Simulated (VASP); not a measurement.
# SrPt5 (P6/mmm) in VASP: a series of runs

SrPt5 is run at these levels: PBEsol; tasks: single point.

Everything below comes from runs of VASP 6.6.1. Logs are shortened: lines on timing, memory, paths and dates and some standing lists are left out, and cuts for length are marked.

### Step 1. The cell of the first run

Symmetry: P6/mmm, No. 191, hexagonal system. Conventional cell: a = 5.367 Å, b = 5.367 Å, c = 4.436 Å, α = 90.00°, β = 90.00°, γ = 120.00°. Within 4.1 Å of Sr (site symmetry 6/mmm) lie 18 Pt at 3.10 to 3.48 Å. Pt (site symmetry mmm) has 8 Pt at 2.68 to 2.71 Å and 4 Sr at 3.48 Å within 3.5 Å. Pt (site symmetry -6m2) has 9 Pt at 2.71 to 3.10 Å and 3 Sr at 3.10 Å within 3.6 Å.

### Step 2. Single point, PBEsol (uniaxial strain along c: +2.0 %, then relaxed in part)

Contents of INCAR:

```
SYSTEM = SrPt5
PREC = Accurate
ENCUT = 520
EDIFF = 1E-6
ISMEAR = 0
SIGMA = 0.1
LREAL = .FALSE.
LASPH = .TRUE.
NELM = 100
ALGO = Fast
ISIF = 2
LWAVE = .FALSE.
LCHARG = .TRUE.
GGA = PS
LELF = .TRUE.
LVHAR = .TRUE.
NBANDS = 39
```

Contents of KPOINTS:

```
Automatic mesh
0
G
  12 12 8
  0 0 0
```

Contents of POSCAR:

```
SrPt5
1.0
    5.3672718956      0.0000000000      0.0000000000
   -2.6836359478      4.6481938106      0.0000000000
    0.0000000000      0.0000000000      4.4357922832
Sr Pt
1 5
Direct
    0.0000000000      0.0000000000      0.0000000000
    0.5000000000      0.0000000000      0.5000000000
    0.5000000000      0.5000000000      0.5000000000
    0.0000000000      0.5000000000      0.5000000000
    0.3333333289      0.6666666711      0.0000000000
    0.6666666711      0.3333333289      0.0000000000
```

Potentials or basis: VASP PAW PBE potentials, release 64 (Sr_sv, Pt).

On the command line:

```bash
> cat potpaw_PBE.64/Sr_sv/POTCAR potpaw_PBE.64/Pt/POTCAR > POTCAR
> mpirun -np 1 vasp_std > vasp.out
```

OUTCAR:

```text
SYSTEM = SrPt5
   PREC = Accurate
   ENCUT = 520
   EDIFF = 1E-6
   ISMEAR = 0
   LREAL = .FALSE.
   LASPH = .TRUE.
   NELM = 100
   ISIF = 2
   GGA = PS

 ion  position               nearest neighbor table
   1  0.000  0.000  0.000-   5 3.10   6 3.10   5 3.10   6 3.10   6 3.10   5 3.10   3 3.48   4 3.48
                             4 3.48   3 3.48   4 3.48   4 3.48   3 3.48   3 3.48   2 3.48   2 3.48
   2  0.500  0.000  0.500-   3 2.68   4 2.68   3 2.68   4 2.68   5 2.71   6 2.71   5 2.71   6 2.71
                             1 3.48   1 3.48   1 3.48   1 3.48
   3  0.500  0.500  0.500-   2 2.68   2 2.68   4 2.68   4 2.68   5 2.71   6 2.71   5 2.71   6 2.71
                             1 3.48   1 3.48   1 3.48   1 3.48
   4  0.000  0.500  0.500-   2 2.68   2 2.68   3 2.68   3 2.68   5 2.71   6 2.71   5 2.71   6 2.71
                             1 3.48   1 3.48   1 3.48   1 3.48
   5  0.333  0.667  0.000-   2 2.71   2 2.71   4 2.71   4 2.71   3 2.71   3 2.71   6 3.10   1 3.10
                             6 3.10   1 3.10   1 3.10   6 3.10
   6  0.667  0.333  0.000-   2 2.71   2 2.71   4 2.71   4 2.71   3 2.71   3 2.71   5 3.10   1 3.10
                             5 3.10   1 3.10   1 3.10   5 3.10

  LATTYP: Found a hexagonal cell.
 ALAT       =     5.3672718956
 C/A-ratio  =     0.8264519423

  Lattice vectors:

 A1 = (   5.3672718956,   0.0000000000,   0.0000000000)
 A2 = (  -2.6836359478,   4.6481938106,   0.0000000000)
 A3 = (   0.0000000000,   0.0000000000,   4.4357922832)

Analysis of symmetry for initial positions (statically):
=====================================================================
 Subroutine PRICEL returns:
 Original cell was already a primitive cell.

 Routine SETGRP: Setting up the symmetry group for a
 hexagonal supercell.

 Subroutine GETGRP returns: Found 24 space group operations
 (whereof 24 operations were pure point group operations)
 out of a pool of 24 trial point group operations.

The static configuration has the point symmetry D_6h.

Analysis of symmetry for dynamics (positions and initial velocities):
=====================================================================
 Subroutine PRICEL returns:
 Original cell was already a primitive cell.

 Routine SETGRP: Setting up the symmetry group for a
 hexagonal supercell.

 Subroutine GETGRP returns: Found 24 space group operations
 (whereof 24 operations were pure point group operations)
 out of a pool of 24 trial point group operations.

The dynamic configuration has the point symmetry D_6h.

 Subroutine INISYM returns: Found 24 space group operations
 (whereof 24 operations are pure point group operations),
 and found     1 'primitive' translations

----------------------------------------------------------------------------------------

                                     Primitive cell

  volume of cell :     110.6647

  direct lattice vectors                    reciprocal lattice vectors
     5.367271896  0.000000000  0.000000000     0.186314392  0.107568664  0.000000000
    -2.683635948  4.648193811  0.000000000     0.000000000  0.215137329  0.000000000
     0.000000000  0.000000000  4.435792283     0.000000000  0.000000000  0.225438870

  length of vectors
     5.367271896  5.367271896  4.435792283     0.215137329  0.215137329  0.225438870

  position of ions in fractional coordinates (direct lattice)
     0.000000000  0.000000000  0.000000000
     0.500000000  0.000000000  0.500000000
     0.500000000  0.500000000  0.500000000
     0.000000000  0.500000000  0.500000000
     0.333333329  0.666666671  0.000000000
     0.666666671  0.333333329  0.000000000

  ion indices of the primitive-cell ions
   primitive index   ion index
                 1           1
                 2           2
                 3           3
                 4           4
                 5           5
                 6           6

----------------------------------------------------------------------------------------

 KPOINTS: Automatic mesh

Automatic generation of k-mesh.
 Grid dimensions read from file:
 generate k-points for:   12   12    8

 Generating k-lattice:

  Cartesian coordinates                     Fractional coordinates (reciprocal lattice)
     0.015526199  0.008964055  0.000000000     0.083333333  0.000000000  0.000000000
     0.000000000  0.017928111  0.000000000     0.000000000  0.083333333  0.000000000
     0.000000000  0.000000000  0.028179859     0.000000000  0.000000000  0.125000000

  Length of vectors
     0.017928111  0.017928111  0.028179859

  Shift w.r.t. Gamma in fractional coordinates (k-lattice)
     0.000000000  0.000000000  0.000000000

 Subroutine IBZKPT returns following result:
 ===========================================

 Found     95 irreducible k-points:

 Following reciprocal coordinates:
            Coordinates               Weight
  0.000000  0.000000  0.000000      1.000000
  0.083333  0.000000  0.000000      6.000000
  0.166667  0.000000  0.000000      6.000000
  0.250000 -0.000000  0.000000      6.000000
  0.333333  0.000000  0.000000      6.000000
  0.416667 -0.000000  0.000000      6.000000
[... 16 lines left out ...]
  0.250000 -0.000000  0.125000     12.000000
  0.333333  0.000000  0.125000     12.000000
 [... further k-points ...]
   k-points           NKPTS =     95   k-points in BZ     NKDIM =     95   number of bands    NBANDS=     39
   number of dos      NEDOS =    301   number of ions     NIONS =      6
   total plane-waves  NPLWV =  57600
   dimension x,y,z NGX =    40 NGY =   40 NGZ =   36
   dimension x,y,z NGXF=    80 NGYF=   80 NGZF=   72
   ions per type =               1   5
   NGX,Y,Z   is equivalent  to a cutoff of  12.39, 12.39, 13.49 a.u.
   NGXF,Y,Z  is equivalent  to a cutoff of  24.78, 24.78, 26.98 a.u.
 SYSTEM =  SrPt5
   PREC   = accura    normal or accurate (medium, high low for compatibility)
   ISTART =      0    job   : 0-new  1-cont  2-samecut
   ICHARG =      2    charge: 1-file 2-atom 10-const
   ISPIN  =      1    spin polarized calculation?
   LNONCOLLINEAR =      F non collinear calculations
   LSORBIT =      F    spin-orbit coupling
   LASPH  =      T    aspherical Exc in radial PAW
   ENCUT  =  520.0 eV  38.22 Ry    6.18 a.u.   9.98  9.98  8.25*2*pi/ulx,y,z
   NELM   =    100;   NELMIN=  2; NELMDL= -5     # of ELM steps
   EDIFF  = 0.1E-05   stopping-criterion for ELM
   LREAL  =      F    real-space projection
   EDIFFG = 0.1E-04   stopping-criterion for IOM
   NSW    =      0    number of steps for IOM
   IBRION =     -1    ionic relax: 0-MD 1-quasi-New 2-CG
   NFREE  =      0    steps in history (QN), initial steepest desc. (CG)
   ISIF   =      2    stress and relaxation
   ISYM   =      2    0-nonsym 1-usesym 2-fastsym
   POTIM  = 0.5000    time-step for ionic-motion
   TEBEG  =    0.0;   TEEND  =   0.0 temperature during run
   PSTRESS=    0.0 pullay stress
   NELECT =      60.0000    total number of electrons
   NUPDOWN=      -1.0000    fix difference up-down
   EMIN   =  10.00;   EMAX   =-10.00  energy-range for DOS
   EFERMI =   0.00;   METHOD = LEGACY
   ISMEAR =     0;   SIGMA  =   0.10  broadening in eV -4-tet -1-fermi 0-gaus
   EFERMI_NEDOS =   21; number of points for ismear=-14 and -15
   IALGO  =     68    algorithm
   IMIX   =      4    mixing-type and parameters
     AMIX     =   0.40;   BMIX     =  1.00
     AMIX_MAG =   1.60;   BMIX_MAG =  1.00
  volume/ion in A,a.u.               =      18.44       124.47
  Fermi-wavevector in a.u.,A,eV,Ry     =   1.334921  2.522635 24.245774  1.782014
  Thomas-Fermi vector in A             =   2.463665
   LORBIT       =      0    0 simple, 1 ext, 2 COOP (PROOUT), +10 PAW based schemes
   GGA     = PS    functional components
   LHFCALC =     F    Hartree Fock is set to
   AEXX    =    0.0000 exact exchange contribution
   IVDW    =     0    specifies the selected vdW correction
   LEPSILON=     F    determine dielectric tensor
   LRPA    =     F    only Hartree local field effects (RPA)
 non-spin polarized calculation
 RMM-DIIS sequential band-by-band and
 Gauss-broadening in eV      SIGMA  =   0.10
  energy-cutoff  :      520.00
  volume of cell :      110.66
 maximum number of plane-waves:      3002
 NGX is ok and might be reduce to    40
   NGX = 19   NGY = 19   NGZ = 17

 number of electron      59.9999995 magnetization

 Free energy of the ion-electron system (eV)
  ---------------------------------------------------
  ext. energy  EPLUGINS =         0.00000000
  ---------------------------------------------------
  free energy    TOTEN  =       -39.63087505 eV

  energy without entropy =      -39.61148971  energy(sigma->0) =      -39.62118238

 E-fermi :   7.8028     XC(G=0): -12.1544

 val. band max:        7.8024080315   @ k =   0.2500   0.0833   0.2500
 cond. band min:       7.8125221221   @ k =   0.5000  -0.0000   0.2500
 fundamental gap:      0.0101140905
 Fermi energy:         7.8027603614

 k-point     1 :       0.0000    0.0000    0.0000
  band No.  band energies     occupation
      1     -26.1323      2.00000
      2      -8.3084      2.00000
      3      -8.3084      2.00000
      4      -8.2444      2.00000
      5      -1.3588      2.00000
      6       1.3112      2.00000
[... 31 lines left out ...]
     38      14.2623      0.00000
     39      14.2623      0.00000

 k-point     2 :       0.0833    0.0000    0.0000
  band No.  band energies     occupation
      1     -26.1322      2.00000
      2      -8.3125      2.00000
      3      -8.3082      2.00000
      4      -8.2450      2.00000
      5      -1.2964      2.00000
      6       1.3646      2.00000
[... 31 lines left out ...]
     38      14.2373      0.00000
     39      14.2995      0.00000

 k-point     3 :       0.1667    0.0000    0.0000
  band No.  band energies     occupation
      1     -26.1318      2.00000
      2      -8.3235      2.00000
      3      -8.3077      2.00000
      4      -8.2464      2.00000
      5      -1.1149      2.00000
      6       1.5166      2.00000
[... 31 lines left out ...]
     38      14.1716      0.00000
     39      14.4115      0.00000

 k-point     4 :       0.2500   -0.0000    0.0000
  band No.  band energies     occupation
      1     -26.1314      2.00000
      2      -8.3380      2.00000
      3      -8.3070      2.00000
      4      -8.2484      2.00000
      5      -0.8315      2.00000
      6       1.7376      2.00000
[... 31 lines left out ...]
     38      14.0868      0.00000
     39      14.5922      0.00000
[... 754 lines left out ...]
     38      14.4205      0.00000
     39      14.4373      0.00000

 k-point    23 :       0.2500   -0.0000    0.1250
  band No.  band energies     occupation
      1     -26.1309      2.00000
      2      -8.3360      2.00000
      3      -8.3065      2.00000
      4      -8.2633      2.00000
      5      -0.6850      2.00000
      6       1.7766      2.00000
[... 31 lines left out ...]
     38      14.2688      0.00000
     39      14.3829      0.00000

 k-point    24 :       0.3333    0.0000    0.1250
  band No.  band energies     occupation
      1     -26.1304      2.00000
      2      -8.3486      2.00000
      3      -8.3054      2.00000
      4      -8.2645      2.00000
      5      -0.3462      2.00000
      6       1.6303      2.00000
[... 31 lines left out ...]
     38      14.0457      0.00000
     39      14.7175      0.00000

 [... further k-points ...]

------------------------ aborting loop because EDIFF is reached ----------------------------------------

  FORCE on cell =-STRESS in cart. coord.  units (eV):
  Direction    XX          YY          ZZ          XY          YZ          ZX
  --------------------------------------------------------------------------------------
  -------------------------------------------------------------------------------------
  Total       -0.0372187     -0.0372187     -4.0962058      0.0000000      0.0000000      0.0000000
  in kB       -0.5388430     -0.5388430    -59.3039100      0.0000000      0.0000000      0.0000000
  external PRESSURE =     -20.1271987 kB  Pullay stress =       0.0000000 kB

 VOLUME and BASIS-vectors are now :
 -----------------------------------------------------------------------------
  energy-cutoff  :      520.00
  volume of cell :      110.66
      direct lattice vectors                 reciprocal lattice vectors
     5.367271896  0.000000000  0.000000000     0.186314392  0.107568664  0.000000000
    -2.683635948  4.648193811  0.000000000     0.000000000  0.215137329  0.000000000
     0.000000000  0.000000000  4.435792283     0.000000000  0.000000000  0.225438870

 POSITION                                       TOTAL-FORCE (eV/Angst)
 -----------------------------------------------------------------------------------
      0.00000      0.00000      0.00000         0.000000      0.000000      0.000000
      2.68364      0.00000      2.21790         0.000000      0.000000      0.000000
      1.34182      2.32410      2.21790         0.000000      0.000000      0.000000
     -1.34182      2.32410      2.21790         0.000000      0.000000      0.000000
     -0.00000      3.09880      0.00000         0.000000     -0.000000     -0.000000
      2.68364      1.54940      0.00000        -0.000000      0.000000      0.000000
 -----------------------------------------------------------------------------------
    total drift:                               -0.000000      0.000000     -0.000000

  FREE ENERGIE OF THE ION-ELECTRON SYSTEM (eV)
  ---------------------------------------------------
  free  energy   TOTEN  =       -39.6308750489 eV

  energy  without entropy=      -39.6114897068  energy(sigma->0) =      -39.62118238
```

Wall time 3.6 min (1 thread of Intel Xeon 6975P-C (Granite Rapids), shared host); peak memory 0.47 GiB.

Results:

```
Free energy            : -39.6309 eV
Pressure               : -2.0 GPa
Band gap on the k mesh : zero (bands 30 and 31 overlap by 1.32 eV)
```

Stress tensor (GPa, compression positive):
```
-0.05  0.00  0.00
 0.00 -0.05  0.00
 0.00  0.00 -5.93
```

Caveat: the cell differs from its parent crystal (uniaxial strain along c: +2.0 %, then relaxed in part); the stress differs along the axes, from -6 to -0 GPa; the PAW data sets were made with another functional, which shifts forces and pressure a little; spin-orbit coupling is left out, which moves the levels of the heavy elements.

### Step 3. Single point, PBEsol (uniaxial strain along c: +2.0 %)

Contents of INCAR:

```
ALGO = Fast
EDIFF = 1E-7
ENCUT = 520
GGA = PS
ISIF = 2
ISMEAR = 0
LASPH = T
LCHARG = F
LREAL = F
LWAVE = F
NBANDS = 39
NELM = 80
PREC = Accurate
SIGMA = 0.1
```

Contents of KPOINTS:

```
k-points
0
Gamma
  12 12 8
```

Contents of POSCAR:

```
SrPt5
1.0
    5.3748866528      0.0000000000      0.0000000000
   -2.6874433264      4.6547883838      0.0000000000
    0.0000000000      0.0000000000      4.4357922832
Sr Pt
1 5
Direct
    0.0000000000      0.0000000000      0.0000000000
    0.5000000000      0.0000000000      0.5000000000
    0.5000000000      0.5000000000      0.5000000000
    0.0000000000      0.5000000000      0.5000000000
    0.3333333414      0.6666666586      0.0000000000
    0.6666666586      0.3333333414      0.0000000000
```

Potentials or basis: VASP PAW PBE potentials, release 64 (Sr_sv, Pt).

On the command line:

```bash
> cat potpaw_PBE.64/Sr_sv/POTCAR potpaw_PBE.64/Pt/POTCAR > POTCAR
> mpirun -np 1 vasp_std > vasp.out
```

It took 4.1 min on 1 thread of Intel Xeon 6975P-C (Granite Rapids), shared host; peak memory 0.47 GiB.

The run converged. Its results:

* Free energy: -39.6304 eV
* Pressure: -2.5 GPa
* Band gap on the k mesh: zero (bands 30 and 31 overlap by 1.31 eV)

Stress tensor (GPa, compression positive):
```
-0.61  0.00  0.00
 0.00 -0.61  0.00
 0.00  0.00 -6.24
```

Levels at points of the mesh, in eV from the Fermi level:
```tsv
k point	band 28	band 29	band 30	band 31	band 32	band 33
(0.00, 0.00, 0.00)	0.64	0.64	0.88	1.04	1.27	3.03
(0.50, 0.00, 0.00)	-1.28	-1.27	-0.81	0.65	1.07	2.64
(0.00, 0.00, 0.50)	-0.35	0.73	0.73	0.79	0.88	1.32
(0.50, 0.00, 0.50)	-0.68	-0.58	-0.31	-0.05	0.72	1.02
```

Caveat: the cell differs from its parent crystal (uniaxial strain along c: +2.0 %); the stress differs along the axes, from -6 to -1 GPa; the PAW data sets were made with another functional, which shifts forces and pressure a little; spin-orbit coupling is left out, which moves the levels of the heavy elements.
